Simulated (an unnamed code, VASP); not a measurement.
# GeMoWC in two plane-wave programs

One calculation is typed for both programs; each brings its own data sets and cutoff. How far apart do they land? The cell is invented: As first built, before any earlier steps moved the atoms (in the runner's words): it takes the MoWC2 structure with some of its atoms replaced by other elements, volume scaled by an estimate. It may not be a known or stable phase. The cell is taken from a series of VASP runs on this material, whose earlier steps may have relaxed, scaled or displaced it; both programs get it as it stands.

Program: the unnamed code. Level of theory: plane waves, with VASP 6.6.1 beside it; relaxation of cell and atoms at PBE. Results are calculated unless marked as measured.

**1. Starting point**

The structure is orthorhombic, space group Pmm2 (No. 25). Conventional cell: a = 2.903 Å, b = 2.952 Å, c = 6.368 Å, α = 90.00°, β = 90.00°, γ = 90.00°. W has 2 C at 2.15 Å and 4 Ge at 2.72 Å nearest. Nearest to Mo lie 4 C at 2.21 Å and 2 Ge at 2.68 Å. Ge has 2 Mo at 2.68 Å and 4 W at 2.72 Å and 4 Ge at 2.90 to 2.95 Å nearest. C has 2 W at 2.15 Å and 4 Mo at 2.21 Å nearest. As first built, before any earlier steps moved the atoms (in the runner's words): sites of the MoWC2 structure (space group 25) filled with other elements, volume scaled by an estimate. Farther neighbours are not listed.

As a file:

```xyz
4
Lattice="2.9030 0.0000 0.0000 0.0000 2.9521 0.0000 0.0000 0.0000 6.3681" Properties=species:S:1:pos:R:3 pbc="T T T"
W     1.4515    0.0000    4.7602
Mo    1.4515    1.4761    0.7514
Ge    0.0000    1.4761    2.9992
C     0.0000    0.0000    6.3478
```

**2. VASP: relaxation of cell and atoms, PBE**

The relaxed volume is the usual yardstick between codes: its relative difference is about their pressure difference at one cell divided by the bulk modulus.

Lines of VASP's logs that name or quote its potential files are left out.

The input, INCAR:

```
SYSTEM = GeMoWC
PREC = Accurate
ENCUT = 520
EDIFF = 1E-06
NELM = 100
ISMEAR = -1
SIGMA = 0.05
LREAL = .FALSE.
ALGO = Normal
GGA = PE
LORBIT = 11
LWAVE = .FALSE.
LCHARG = .FALSE.
KPAR = 2
IBRION = 2
NSW = 60
ISIF = 3
EDIFFG = -0.01
```

The input, POSCAR:

```
GeMoWC
1.0
    2.9030027570      0.0000000000      0.0000000000
    0.0000000000      2.9521296351      0.0000000000
    0.0000000000      0.0000000000      6.3680602264
W Mo Ge C
1 1 1 1
Direct
    0.5000000000      0.0000000000      0.7475126730
    0.5000000000      0.5000000000      0.1179910884
    0.0000000000      0.5000000000      0.4709784522
    0.0000000000      0.0000000000      0.9968197764
```

The input, KPOINTS:

```
Automatic mesh
0
Gamma
7 7 3
0 0 0
```

Potentials, in the order of the species: W, Mo_sv, Ge_d and C (PBE family, release 64).

Run with:

```sh
$ mpirun -np 2 vasp_std
```

Numbers of over 12 decimals in the logs are rounded to 6 here.

The program printed:

```text
[banner, memory and clock lines left out]
running    2 mpi-ranks, on    1 nodes
 distrk:  each k-point on    1 cores,    2 groups
 distr:  one band on    1 cores,    1 groups

 POSCAR found type information on POSCAR W MoGeC
 POSCAR found :  4 types and       4 ions
 LDA part: xc-table for (Slater+PW92), standard interpolation
 POSCAR, INCAR and KPOINTS ok, starting setup
 FFT: planning ... GRIDC
 FFT: planning ... GRID_SOFT
 FFT: planning ... GRID
 WAVECAR not read
 entering main loop
       N       E                     dE             d eps       ncg     rms          rms(c)
DAV:   1     0.361083232349E+03    0.36108E+03   -0.20729E+04  1756   0.351E+03
DAV:   2     0.388704781695E+00   -0.36069E+03   -0.35415E+03  1578   0.793E+02
DAV:   3    -0.393863322123E+02   -0.39775E+02   -0.39041E+02  1843   0.166E+02
DAV:   4    -0.410094916151E+02   -0.16232E+01   -0.16065E+01  1788   0.355E+01
DAV:   5    -0.410667524980E+02   -0.57261E-01   -0.57243E-01  1993   0.629E+00    0.342E+01
DAV:   6    -0.372009553577E+02    0.38658E+01   -0.28604E+01  1831   0.250E+01    0.110E+01
DAV:   7    -0.370510530156E+02    0.14990E+00   -0.24117E+00  1933   0.969E+00    0.607E+00
DAV:   8    -0.372303996978E+02   -0.17935E+00   -0.32987E+00  2007   0.699E+00    0.407E+00
DAV:   9    -0.369751721474E+02    0.25523E+00   -0.15095E+00  2034   0.466E+00    0.578E-01
DAV:  10    -0.369698410580E+02    0.53311E-02   -0.49154E-02  1937   0.124E+00    0.276E-01
DAV:  11    -0.369693106317E+02    0.53043E-03   -0.89496E-03  1992   0.512E-01    0.167E-01
DAV:  12    -0.369691784208E+02    0.13221E-03   -0.16318E-03  1879   0.223E-01    0.369E-02
DAV:  13    -0.369691800392E+02   -0.16184E-05   -0.12872E-04  1862   0.732E-02    0.198E-02
DAV:  14    -0.369691767630E+02    0.32762E-05   -0.19307E-05  1773   0.229E-02    0.368E-03
DAV:  15    -0.369691764640E+02    0.29900E-06   -0.60014E-07  1023   0.664E-03
   1 F= -.36969176E+02 E0= -.36959699E+02  d E =-.369692E+02
[... from here on, the cycles between the ionic steps are left out ...]
   2 F= -.36969101E+02 E0= -.36959572E+02  d E =0.753727E-04
   3 F= -.36969339E+02 E0= -.36959837E+02  d E =-.162709E-03
   4 F= -.36969489E+02 E0= -.36959987E+02  d E =-.149517E-03
   5 F= -.36969501E+02 E0= -.36960007E+02  d E =-.162202E-03
   6 F= -.36969600E+02 E0= -.36960084E+02  d E =-.981313E-04
   7 F= -.36969602E+02 E0= -.36960094E+02  d E =-.100201E-03
   8 F= -.36969605E+02 E0= -.36960091E+02  d E =-.103295E-03
   9 F= -.36969605E+02 E0= -.36960100E+02  d E =-.104088E-03
 curvature:  -1.61 expect dE=-0.241E-04 dE for cont linesearch -0.399E-05
 ZBRENT: bisectioning
 opt :   1.0681  next Energy=   -36.969613 (dE=-0.112E-03)
 bond charge predicted
       N       E                     dE             d eps       ncg     rms          rms(c)
DAV:   1    -0.369696191085E+02   -0.13484E-04   -0.88224E-04  1486   0.252E-01    0.241E-02
DAV:   2    -0.369696083142E+02    0.10794E-04   -0.38016E-05  2148   0.571E-02    0.138E-02
DAV:   3    -0.369696075059E+02    0.80828E-06   -0.45576E-05  1814   0.316E-02    0.139E-02
DAV:   4    -0.369696033393E+02    0.41666E-05   -0.23308E-05  1819   0.247E-02    0.278E-03
DAV:   5    -0.369696033498E+02   -0.10488E-07   -0.10106E-06  1112   0.899E-03
  10 F= -.36969603E+02 E0= -.36960088E+02  d E =-.101974E-03
 curvature:  -3.08 expect dE=-0.422E-04 dE for cont linesearch -0.448E-05
 trial: gam=-0.05691 g(F)=  0.972E-05 g(S)=  0.396E-05 ort = 0.223E-04 (trialstep = 0.960E+00)
 search vector abs. value=  0.122E-04
 reached required accuracy - stopping structural energy minimisation
```

Parts of OUTCAR (step 2):

```text
ion  position               nearest neighbor table
   1  0.500  0.000  0.748-   4 2.15   4 2.15   3 2.72   3 2.72   3 2.72   3 2.72   2 2.78   2 2.78

  LATTYP: Found a simple orthorhombic cell.
 ALAT       =     2.9030027570
 B/A-ratio  =     1.0169227804
 C/A-ratio  =     2.1936114980

 Subroutine GETGRP returns: Found  4 space group operations
 (whereof  4 operations were pure point group operations)

The static configuration has the point symmetry C_2v.

 Found     32 irreducible k-points:

   k-points           NKPTS =     32   k-points in BZ     NKDIM =     32   number of bands    NBANDS=     23

   dimension x,y,z NGX =    24 NGY =   24 NGZ =   48
   dimension x,y,z NGXF=    48 NGYF=   48 NGZF=   96

   ENCUT  =  520.0 eV  38.22 Ry    6.18 a.u.   5.40  5.49 11.84*2*pi/ulx,y,z

   NELECT =      38.0000    total number of electrons

 k-points in reciprocal lattice and weights: Automatic mesh
   0.00000000  0.00000000  0.00000000       0.007
   0.14285714  0.00000000  0.00000000       0.014
   0.28571429  0.00000000  0.00000000       0.014
   0.42857143  0.00000000  0.00000000       0.014
   0.00000000  0.14285714  0.00000000       0.014
   0.14285714  0.14285714  0.00000000       0.027
   0.28571429  0.14285714  0.00000000       0.027
   0.42857143  0.14285714  0.00000000       0.027
   0.00000000  0.28571429  0.00000000       0.014
[...]
0.28571429  0.42857143  0.33333333       0.054
   0.42857143  0.42857143  0.33333333       0.054

 average (electrostatic) potential at core
       1 -36.6073       2 -72.6213       3 -70.0296       4 -45.8304

 E-fermi :   9.1571

 k-point     1 :       0.0000    0.0000    0.0000
  band No.  band energies     occupation
    ...
     14       5.4553      2.00000
     15       6.0082      2.00000
     16       6.1368      2.00000
     17       6.3907      2.00000
     18       8.2031      2.00000
     19      10.5671      0.00000
     20      10.6345      0.00000
     21      10.7806      0.00000
     22      11.9170      0.00000
     23      11.9218      0.00000

 k-point     2 :       0.1429    0.0000    0.0000
  band No.  band energies     occupation
    ...
     15       5.8639      2.00000
     16       6.3479      2.00000
     17       6.8451      2.00000
     18       8.3337      2.00000
     19       9.0975      1.53419
     20      10.2605      0.00000
     21      10.9676      0.00000
     22      11.0182      0.00000
     23      11.5237      0.00000

 k-point     3 :       0.2857    0.0000    0.0000
  band No.  band energies     occupation
    ...
     15       5.9356      2.00000
     16       6.1060      2.00000
     17       7.2642      2.00000
     18       8.4881      2.00000
     19       8.6197      1.99996
     20       9.8093      0.00000
     21       9.9587      0.00000
     22      10.6781      0.00000
     23      11.6275      0.00000

  Total       -0.0128761      0.0111783     -0.0061251      0.0000000      0.0000000      0.0000000
  in kB       -0.3770370      0.3273206     -0.1793550      0.0000000      0.0000000      0.0000000
  external PRESSURE =      -0.0763571 kB  Pullay stress =       0.0000000 kB

  energy-cutoff  :      520.00
  volume of cell :       54.72
      direct lattice vectors                 reciprocal lattice vectors
     2.897141117  0.000000000  0.000000000     0.345167860  0.000000000  0.000000000
     0.000000000  2.964017078  0.000000000     0.000000000  0.337379972  0.000000000
     0.000000000  0.000000000  6.371786395     0.000000000  0.000000000  0.156941859

 POSITION                                       TOTAL-FORCE (eV/Angst)
 -----------------------------------------------------------------------------------
      1.44857      0.00000      4.76253         0.000000      0.000000     -0.005234
      1.44857      1.48201      0.74857         0.000000      0.000000      0.008228
      0.00000      1.48201      3.00409         0.000000      0.000000     -0.008636
      0.00000      0.00000      6.35211         0.000000      0.000000      0.005642
 -----------------------------------------------------------------------------------
    total drift:                                0.000000      0.000000     -0.000824

  FREE ENERGIE OF THE ION-ELECTRON SYSTEM (eV)
  ---------------------------------------------------
  free  energy   TOTEN  =       -36.9696033498 eV

  energy  without entropy=      -36.9505727678  energy(sigma->0) =      -36.96008806

 reached required accuracy - stopping structural energy minimisation

 total charge
# of ion       s       p       d       tot
------------------------------------------
    1        0.608   0.674   4.261   5.543
    2        2.305   6.218   3.999  12.522
    3        1.122   1.249  10.072  12.443
    4        0.869   1.510   0.000   2.380
--------------------------------------------------
tot          4.905   9.651  18.332  32.888

[... 3 further parts left out ...]
```

The data set W keeps the semicore shell frozen, which is cheaper and a little less accurate. The run keeps the 4 symmetry operations of its start, so it cannot find a distortion of lower symmetry.

**3. The unnamed code: relaxation of cell and atoms, PBE**

The unnamed code runs on its default PAW (the set named soft_2) files.

The same cell, functional, mesh and smearing now go to the unnamed code, which takes its cutoff from its data sets.

The input, input.yaml:

```yaml
crystal:
  lattice:
    - [2.903002757, 0.0, 0.0]
    - [0.0, 2.9521296351, 0.0]
    - [0.0, 0.0, 6.3680602264]
  atoms:
    - { symbol: W, position: [0.5, 0.0, 0.747512673] }
    - { symbol: Mo, position: [0.5, 0.5, 0.1179910884] }
    - { symbol: Ge, position: [0.0, 0.5, 0.4709784522] }
    - { symbol: C, position: [0.0, 0.0, 0.9968197764] }
hamiltonian:
  xc: pbe
  pseudopotentials: { kind: paw }
kpoints:
  mp_grid: { grid: [7, 7, 3] }
scf:
  occupations: { method: fermi_dirac, width: 0.05 }
relax:
  f_tol: 0.01
  max_steps: 60
  cell: { stress_tol: 0.05 }
output:
  forces: true
  stress: true
```

Run with:

```sh
$ dft run input.yaml --threads 4 --pin off --max-ram 9216MiB --backend cpu --events-out ev --progress --plain --runs-dir out
```

The program printed:

```text
Engine: dft, aarch64-unknown-linux-gnu
Pseudopotentials: kind: paw
Pseudopotential: W, paw, valence charge 14, recommended cutoff 420 eV (normal), W.paw
Pseudopotential: Mo, paw, valence charge 14, recommended cutoff 420 eV (normal), Mo.paw
Pseudopotential: Ge, paw, valence charge 14, recommended cutoff 420 eV (normal), Ge.paw
Pseudopotential: C, paw, valence charge 4, recommended cutoff 420 eV (normal), C.paw
Functional definition: PBE
  parameter kappa = 0.804
  parameter beta = 0.066725
  exchange = pbe_x(kappa = kappa, mu = beta*pi^2/3)
  correlation = pbe_c(beta = beta)
Crystal: 4 atoms, lattice volume = 54.575 Å³
Basis set: ecut = 420 eV, 1065 PW (Γ), exchange–correlation on 40×40×90 points (8 copies of the dense FFT grid, shifted against one another)
Bands: 28, of which v1, the nominal top of the filled ones, is band 23 counted from 1 (22 counted from 0)
Symmetry: 4 space group operations
Space group: Pmm2 (ITA 25), of the structure as read, at distance tolerance 3.8e-5 Å
k-points: 32 of 147 (time reversal used)
Non-local potential: W, projectors of the file, l = 0: 3, l = 1: 2, l = 2: 2, l = 3: 1
Non-local potential: Mo, projectors of the file, l = 0: 3, l = 1: 2, l = 2: 2, l = 3: 1
Non-local potential: Ge, projectors of the file, l = 0: 2, l = 1: 2, l = 2: 3, l = 3: 1
Non-local potential: C, projectors of the file, l = 0: 2, l = 1: 2, l = 2: 1
PAW form: soft (Blöchl's): semilocal exchange-correlation on the pseudo side does not see the compensation charge
PAW one-centre angular grid: W, 590 points (default); XC on 64 Gauss nodes
PAW one-centre angular grid: Mo, 590 points (default); XC on 64 Gauss nodes
PAW one-centre angular grid: Ge, 590 points (default); XC on 64 Gauss nodes
PAW one-centre angular grid: C, 110 points (default); XC on 64 Gauss nodes
Initial density: superposition of atomic densities (neutral atoms: chi_scale 0, normalization atom), corrected by the library's trained network
Initial wavefunctions: pseudopotential atomic-orbital guess
Functional: x = pbe(κ = 0.804, μ = 0.219515), c = pbe(β = 0.066725)
SCF iter   1: F=—  HF=-19886.058100 eV  |F-HF|=—  |Δ(HF+E_count)|=         —  Δρ=9.23e-3  dr2=2.74e-2  ethr=1.77e-3  ⟨swp⟩=5.7  Hψ=4002  notcnv=0
preconditioner: auto → Kerker (q_TF=auto, 2.652 Å⁻¹)  [metal: Δε(μ)=0.032 eV  Ē_g=13.485 eV  σ=0.050 eV  W_gap=0.15  n_scr=16 (ndim 8)  ℏωp=27.5 eV  f_vac=0.000  D(μ)=2.40/eV (n_scr^D=16)]
SCF iter   2: F=—  HF=-19886.057935 eV  |F-HF|=—  |Δ(HF+E_count)|=   1.65e-4  Δρ=5.22e-3  dr2=8.85e-3  ethr=5.95e-5  ⟨swp⟩=1.0  Hψ=1152  notcnv=0
SCF iter   3: F=—  HF=-19886.058320 eV  |F-HF|=—  |Δ(HF+E_count)|=   3.85e-4  Δρ=6.42e-4  dr2=1.88e-4  ethr=1.92e-5  ⟨swp⟩=2.3  Hψ=1401  notcnv=0
SCF iter   4: F=—  HF=-19886.058329 eV  |F-HF|=—  |Δ(HF+E_count)|=   9.72e-6  Δρ=2.06e-4  dr2=1.42e-5  ethr=4.09e-7  ⟨swp⟩=2.0  Hψ=1353  notcnv=0
SCF iter   5: F=—  HF=-19886.058367 eV  |F-HF|=—  |Δ(HF+E_count)|=   3.78e-5  Δρ=8.60e-5  dr2=3.20e-6  ethr=3.08e-8  ⟨swp⟩=2.0  Hψ=1328  notcnv=0
SCF iter   6: F=—  HF=-19886.058367 eV  |F-HF|=—  |Δ(HF+E_count)|=   1.84e-7  Δρ=1.95e-5  dr2=2.07e-7  ethr=6.96e-9  ⟨swp⟩=2.5  Hψ=1334  notcnv=0
SCF iter   7: F=-19886.058367 eV  HF=-19886.058367 eV  |F-HF|=1.14e-9  |Δ(HF+E_count)|=   1.22e-8  Δρ=5.00e-6  dr2=1.60e-8  ethr=2.17e-10  ⟨swp⟩=4.0  Hψ=2826  notcnv=0
SCF 1 converged in 7 iterations: F = -19886.058367 eV  dr2 = 1.60e-8
  greatest PAW one-centre occupation: 1.000 electrons in one spin orbital (limit 2), on the W atom at site 0 (counted from 0), in its partial waves of l = 0
relax step   1: F+E_penalty+E_count = -19886.05836726 eV  Δ(F+E_penalty+E_count) = +0.000e0 eV  max|allowed force component| = 4.958e-2 eV/Å  Δτ_max = 0.0000 Å  P = +0.621 GPa  Ω = 54.575 Å³  (7 SCF iters, dr2 threshold 1.00e-7 eV, accepted)
[...]
relax step   2: F+E_penalty+E_count = -19886.05835720 eV  Δ(F+E_penalty+E_count) = +1.006e-5 eV  max|allowed force component| = 4.423e-2 eV/Å  Δτ_max = 0.0039 Å  P = -0.551 GPa  Ω = 54.889 Å³  energy of the carried Pulay correction = -2.713e-4 eV  (6 SCF iters, dr2 threshold 4.00e-7 eV, accepted)
[...]
relax step   3: F+E_penalty+E_count = -19886.05880560 eV  Δ(F+E_penalty+E_count) = -4.484e-4 eV  max|allowed force component| = 7.440e-3 eV/Å  Δτ_max = 0.0018 Å  P = -0.062 GPa  Ω = 54.763 Å³  energy of the carried Pulay correction = -1.629e-4 eV  (6 SCF iters, dr2 threshold 4.00e-7 eV, accepted)
[...]
relax step   4: F+E_penalty+E_count = -19886.05882778 eV  Δ(F+E_penalty+E_count) = -2.219e-5 eV  max|allowed force component| = 1.472e-3 eV/Å  Δτ_max = 0.0005 Å  P = +0.003 GPa  Ω = 54.756 Å³  energy of the carried Pulay correction = -1.564e-4 eV  (6 SCF iters, dr2 threshold 3.36e-8 eV, accepted)
[...]
relax step   5: F+E_penalty+E_count = -19886.05899078 eV  Δ(F+E_penalty+E_count) = -1.630e-4 eV  max|allowed force component| = 1.493e-3 eV/Å  Δτ_max = 0.0000 Å  P = +0.005 GPa  Ω = 54.756 Å³  stress off target by 4.07e-2 GPa  SCF on the basis re-selected at this cell (its energy is not comparable with the rows above)  (9 SCF iters)
basis re-selected at this cell: Δ(F+E_penalty+E_count) = -1.630e-4 eV, ΔP = +0.002 GPa vs the last step (what re-selecting the basis moved, of the pressure what is left beyond the Pulay correction that the steps carried, after the strain that the cell walked since its last selection, with what the two solves' SCF thresholds leave and, on support functions, any second-order correction that the steps lacked; it is no m [...]
SCF converged after 9 iterations
Free energy (F): -19886.058991 eV
Harris-Foulkes:  -19886.058991 eV  (|F-HF|=3.64e-12)
Internal energy: -19886.040155 eV  (E = F + TS)
E sigma→0 (E₀):  -19886.049573 eV
Entropy (-TS):   -0.018836 eV (-4.709 meV/atom)
Fermi energy:    17.734217 eV
--- Per-component energies (eV) ---
  E_band       = -234.084013
  E_kinetic    = 1092.983308
  E_local      = -3653.593049  (includes V_loc(G=0)·N_el)
  E_nonlocal   = 588.755062
  E_hartree    = 1459.850157
  E_xc         = -574.947326
  E_vxc        = -593.346487  (∫ρ·V_xc dr)
  E_paw        = -13882.831561  (= ΣΔE_a)
  E_vpaw       = -588.583464  (= ΣTr[D̂ρ^β])
  E_aug_tail   = 0.000302  (compensation charges beyond the density's cutoff)
  E_ewald      = -4916.257048
  E_smearing   = -0.018836  (= −TS)
  E_closure    = 0.000000  (closes the sum)
  Σ components = -19886.058991   (vs F -19886.058991, Δ=0.00e0)
--- Forces (eV/Å), atoms counted from 1 ---
  atom   1  W      0.00000000     0.00000000    -0.00149347
  atom   2  Mo     0.00000000     0.00000000     0.00027377
  atom   3  Ge     0.00000000     0.00000000     0.00092683
  atom   4  C      0.00000000     0.00000000     0.00029291
  max |Σ_I F_I| component: 2.87e-8 eV/Å
--- Stress (GPa, compression-positive) ---
       -0.034010       0.000000      -0.000000
        0.000000       0.040739      -0.000000
       -0.000000      -0.000000       0.008629
  P = ⅓ Tr σ = 0.0051 GPa (0.051 kbar)
--- Relaxed structure (4 steps of the walk, 4 accepted, 1 SCFs on fresh bases) ---
  F+E_penalty+E_count = -19886.05899078 eV   max|allowed force component| = 1.493e-3 eV/Å   (the final SCF, on the basis selected at the relaxed cell)
  cell:  # Å, volume = 54.7556 Å³
    - [2.899481, -3.5561484038552185e-19, 0]
    - [-3.61632832229327e-19, 2.962225, 0]
    - [0, 0, 6.375145]
  atoms:
    - { symbol: W, position: [0.5, 0, 0.747831] }
    - { symbol: Mo, position: [0.5, 0.5, 0.117764] }
    - { symbol: Ge, position: [0, 0.5, 0.470845] }
    - { symbol: C, position: [0, 0, 0.996861] }
```

Run time: 5.4 s. Hardware: 4 threads of Arm Neoverse V2, shared host; peak memory 0.39 GiB; 19 s of CPU time.

**4. Differences**

Known differences besides the potentials themselves: both relaxations stop at a tolerance, which leaves soft axes loose, and VASP keeps its plane-wave basis; the data sets hold 46 valence electrons in the unnamed code (default PAW (the set named soft_2) files) and 38 in VASP; the cutoff is 420 eV in the unnamed code and 520 eV in VASP; VASP leaves aspherical gradient terms in its spheres out (LASPH is not set), the unnamed code keeps them; the unnamed code adds a Pulay correction to the stress that steers its cell, VASP none. Total energies have different zeros and are not compared.

Compared:

```csv
quantity,unnamed code,VASP,difference
volume (Å³),54.76,54.72,+0.07 %
"edge a after relaxation, in the typed setting (Å)",2.900,2.897,+0.08 %
"edge b after relaxation, in the typed setting (Å)",2.962,2.964,-0.06 %
"edge c after relaxation, in the typed setting (Å)",6.375,6.372,+0.05 %
```

The walks stopped with 0.01 GPa left in the unnamed code and -0.01 GPa in VASP; each walk ends within a tolerance, so the volume difference is uncertain by about these residues over the bulk modulus, most in soft cells.

**5. Results**

```json
{"difference in edge a after relaxation, in the typed setting (relaxation of cell and atoms, PBE)": "0.083 %"}
```

The difference in edge a after relaxation, in the typed setting is 0.083 % (relaxation of cell and atoms, PBE), within the 1.2 % picked in this series as the mark of a large difference, as far as the stopping tolerances let one tell. How closely two codes agree says nothing of how well the functional describes the real material.

[Lines on the potential files, build, host, timing and source positions are cut from VASP's logs without a mark.]

[Logs are printed without paths, hosts, clocks, repeated set-up lines and the standing remarks that a program may print on its own settings, such as how far it seeks lower states.]

[Hosts, paths, dates, database ids (printed as entryN), source tags and the programs' standing remarks are cut or masked in the printed files.]
